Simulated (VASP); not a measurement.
# Gap, carriers and strain in BeSe (F-43m), part 3 of 3

Aim: the gap of BeSe, the masses at its band edges and their response to strain. The start is a cell from a database of measured crystal structures.

VASP 6.6.1, plane waves and PAW; the level of theory is named at each step.

So far. Step 12 (Bands of the strained cell, strain hydrostatic 0.5 %): On this path the gap is indirect, 2.41 eV, with the valence top at Γ and the conduction bottom at X. The least direct gap is 4.40 eV. Step 14 (Bands of the strained cell, strain along x -0.5 %): The run ends at a pressure of 1.27 GPa.

The database entry behind the starting cell differs from later determinations by our own check (about 1.3 % short), so it need not match the best structure at ambient conditions.

### Step 18. Orbitals for bands with HSE06

This step: PBE; plane waves and PAW (Be, Se) (VASP 6.6.1).

The hybrid starts from PBE orbitals, which saves many expensive cycles.

The input, INCAR:

```
SYSTEM = BeSe
PREC = Accurate
ENCUT = 400
EDIFF = 1E-05
NELM = 100
ISMEAR = 0
SIGMA = 0.02
LREAL = .FALSE.
ALGO = Normal
GGA = PE
NBANDS = 10
LORBIT = 11
LWAVE = .TRUE.
LCHARG = .FALSE.
KPAR = 4
```

The input, POSCAR:

```
BeSe
1.0
    0.0000000000      2.5350000000      2.5350000000
    2.5350000000      0.0000000000      2.5350000000
    2.5350000000      2.5350000000      0.0000000000
Be Se
1 1
Direct
    0.0000000000      0.0000000000      0.0000000000
    0.2500000000      0.2500000000      0.2500000000
```

The input, KPOINTS:

```
Automatic mesh
0
Gamma
6 6 6
0 0 0
```

Potentials, in the order of the species: Be and Se (LDA family, release 64).

Run with:

```console
$ mpirun -np 4 vasp_std
```

It took 2.2 s on 4 MPI ranks of Intel Xeon 6975P-C (Granite Rapids), shared host; peak memory 0.48 GiB; 4 s of CPU time.

The PAW data sets were made with LDA, a small mismatch for this functional.

A gap read on the k-mesh alone can miss the band edges.

Numbers from this step:

* SCF cycles: 11
* bands: 10
* irreducible k-points: 16
* symmetry operations: 24
* free energy (TOTEN): -8.799 eV
* Fermi energy: 4.102 eV
* pressure: 5.296 GPa
* gap on the k-mesh: 2.529 eV
* least direct gap on the k-mesh: 4.678 eV

At this level the gap is 2.53 eV on the k-mesh of the self-consistent run, which can miss the band edges.

### Step 19. Bands with HSE06

This step: HSE06; plane waves and PAW (Be, Se) (VASP 6.6.1).

A quarter of screened exact exchange corrects much of the semilocal gap error; its cost forces a coarser mesh.

The input, INCAR:

```
SYSTEM = BeSe
PREC = Accurate
ENCUT = 400
EDIFF = 1E-06
NELM = 100
ISMEAR = 0
SIGMA = 0.02
LREAL = .FALSE.
ALGO = Normal
LHFCALC = .TRUE.
AEXX = 0.25
GGA = PE
HFSCREEN = 0.2
LASPH = .TRUE.
NBANDS = 10
PRECFOCK = Fast
LORBIT = 11
LWAVE = .FALSE.
LCHARG = .FALSE.
KPAR = 4
ISIF = 2
```

POSCAR is that of step 18.

KPOINTS is that of step 18.

The input, KPOINTS_OPT:

```
Line mode
8
Line-mode
Reciprocal
  0.00000000   0.00000000   0.00000000 GAMMA
  0.50000000   0.00000000   0.50000000 X

  0.50000000   0.00000000   0.50000000 X
  0.50000000   0.25000000   0.75000000 W

  0.50000000   0.25000000   0.75000000 W
  0.37500000   0.37500000   0.75000000 K

  0.37500000   0.37500000   0.75000000 K
  0.00000000   0.00000000   0.00000000 GAMMA

  0.00000000   0.00000000   0.00000000 GAMMA
  0.50000000   0.50000000   0.50000000 L

  0.50000000   0.50000000   0.50000000 L
  0.62500000   0.25000000   0.62500000 U

  0.62500000   0.25000000   0.62500000 U
  0.50000000   0.25000000   0.75000000 W

  0.50000000   0.25000000   0.75000000 W
  0.50000000   0.50000000   0.50000000 L

  0.50000000   0.50000000   0.50000000 L
  0.37500000   0.37500000   0.75000000 K

  0.62500000   0.25000000   0.62500000 U
  0.50000000   0.00000000   0.50000000 X
```

The WAVECAR or CHGCAR of an earlier step is read.

Run with:

```console
$ mpirun -np 4 vasp_std
```

The job ended after 2.6 min (4 MPI ranks; peak memory 0.98 GiB).

This step gave:

* SCF cycles: 9
* free energy (TOTEN): -10.09 eV
* Fermi energy: 3.506 eV
* pressure: 3.525 GPa
* least gap on mesh and path: 3.402 eV
* least direct gap on mesh and path: 5.811 eV

The electronic bands at the labelled points (eV, zero at the valence-band top; v1 is the highest filled band, c1 the lowest empty one):

```csv
point,v3,v2,v1,c1,c2,c3,c4
Γ,0.00,0.00,0.00,5.81,6.10,6.10,6.10
0.57 of the way,-3.84,-2.17,-2.17,4.44,6.43,10.19,10.19
X,-5.84,-3.04,-3.04,3.40,5.11,13.68,13.68
0.43 of the way,-5.64,-3.47,-3.35,4.39,5.97,12.17,12.61
W,-5.06,-4.37,-3.76,7.18,8.51,8.57,9.53
0.43 of the way,-5.21,-4.47,-3.25,5.92,8.16,9.67,10.54
K,-5.34,-4.60,-2.54,4.64,8.01,11.35,11.84
0.43 of the way,-4.60,-2.98,-0.95,6.49,7.80,8.19,9.40
Γ,0.00,0.00,0.00,5.81,6.10,6.10,6.10
0.43 of the way,-3.16,-0.57,-0.57,5.72,6.95,6.95,9.28
L,-6.56,-1.23,-1.23,5.53,7.08,7.08,11.35
0.57 of the way,-6.00,-3.34,-1.91,5.50,8.65,9.00,10.74
U,-5.34,-4.60,-2.54,4.64,8.01,11.35,11.84
0.43 of the way,-5.26,-4.52,-2.98,5.41,8.10,10.17,11.00
W,-5.06,-4.37,-3.76,7.18,8.51,8.57,9.53
0.43 of the way,-5.82,-3.59,-2.38,6.60,7.08,10.39,11.06
L,-6.56,-1.23,-1.23,5.53,7.08,7.08,11.35
0.43 of the way,-6.24,-2.62,-1.66,5.84,7.69,8.22,11.45
K,-5.34,-4.60,-2.54,4.64,8.01,11.35,11.84
jump to U,-5.34,-4.60,-2.54,4.64,8.01,11.35,11.84
0.43 of the way,-5.66,-3.79,-2.87,4.04,6.05,12.70,12.90
X,-5.84,-3.04,-3.04,3.40,5.11,13.68,13.68
```

Of the projections kept (Be, Se), the largest for each band there; the rest of the weight can lie on other orbitals:

```csv
point,v3,v2,v1,c1,c2,c3,c4
Γ,Se 0.89,Se 0.89,Se 0.89,Se 0.63,Be 0.71,Be 0.71,Be 0.71
X,Se 0.65,Se 0.74,Se 0.74,Se 0.51,Be 0.59,Be 0.59,Be 0.59
W,Se 0.61,Se 0.79,Se 0.71,Se 0.94,Be 0.60,Be 0.69,Se 0.56
K,Se 0.63,Se 0.74,Se 0.76,Be 0.51,Se 0.55,Be 0.54,Be 0.62
Γ,Se 0.89,Se 0.89,Se 0.89,Se 0.63,Be 0.71,Be 0.71,Be 0.71
L,Se 0.65,Se 0.80,Se 0.80,Be 0.56,Be 0.57,Be 0.57,Se 0.54
```

At this level the gap is 3.40 eV. At 3.5 GPa the cell is away from the equilibrium volume of this level: left free, it would expand.

### Step 20. What came out

| Quantity | Value |
| --- | --- |
| gap, LDA | 2.38 eV |
| gap with spin-orbit coupling | 2.23 eV |
| gap, HSE06 without spin-orbit coupling | 3.40 eV |
| electron masses, over the table's valid entries, with spin-orbit coupling | 0.26 to 0.83 electron masses |
| hole masses, over the table's valid entries, with spin-orbit coupling | 0.27 to 0.42 electron masses |
| mean electronic dielectric constant | 6.13 |

**Reading.** In this F-43m structure the LDA gap is 2.38 eV and indirect; the smallest direct gap is 4.52 eV. Spin-orbit coupling changes the gap by -148 meV on the same mesh. HSE06, on a coarser mesh, gives 3.40 eV, 1.03 eV more. The masses of the two step lengths differ by up to 1 %, so the edges with valid masses are near parabolic there; other directions were not tested. The strain series leaves spin-orbit coupling out, which changes how the degenerate or nearly degenerate top splits under uniaxial strain, so those slopes would differ with it. Stretching all axes by 0.5 % moves the gap by +33 meV. Where a small direct gap sets a mass, a semilocal functional that makes the gap too small makes the mass too light; phonons, excitons and temperature are left out.

[Lines on the potential files, build, host, timing and source positions are cut from VASP's logs without a mark.]

[Logs are printed without paths, hosts, clocks, repeated set-up lines and the standing remarks that a program may print on its own settings, such as how far it seeks lower states.]

[Hosts, paths, dates, database ids (printed as entryN), source tags and the programs' standing remarks are cut or masked in the printed files.]

[In band tables of VASP the shares of atoms and orbitals are scaled to a sum of 1 inside the atoms' spheres.]

[Gaps and slopes under strain along one axis are those of the sampled path and mesh points; where strain splits equal valleys, another of them can be the edge.]
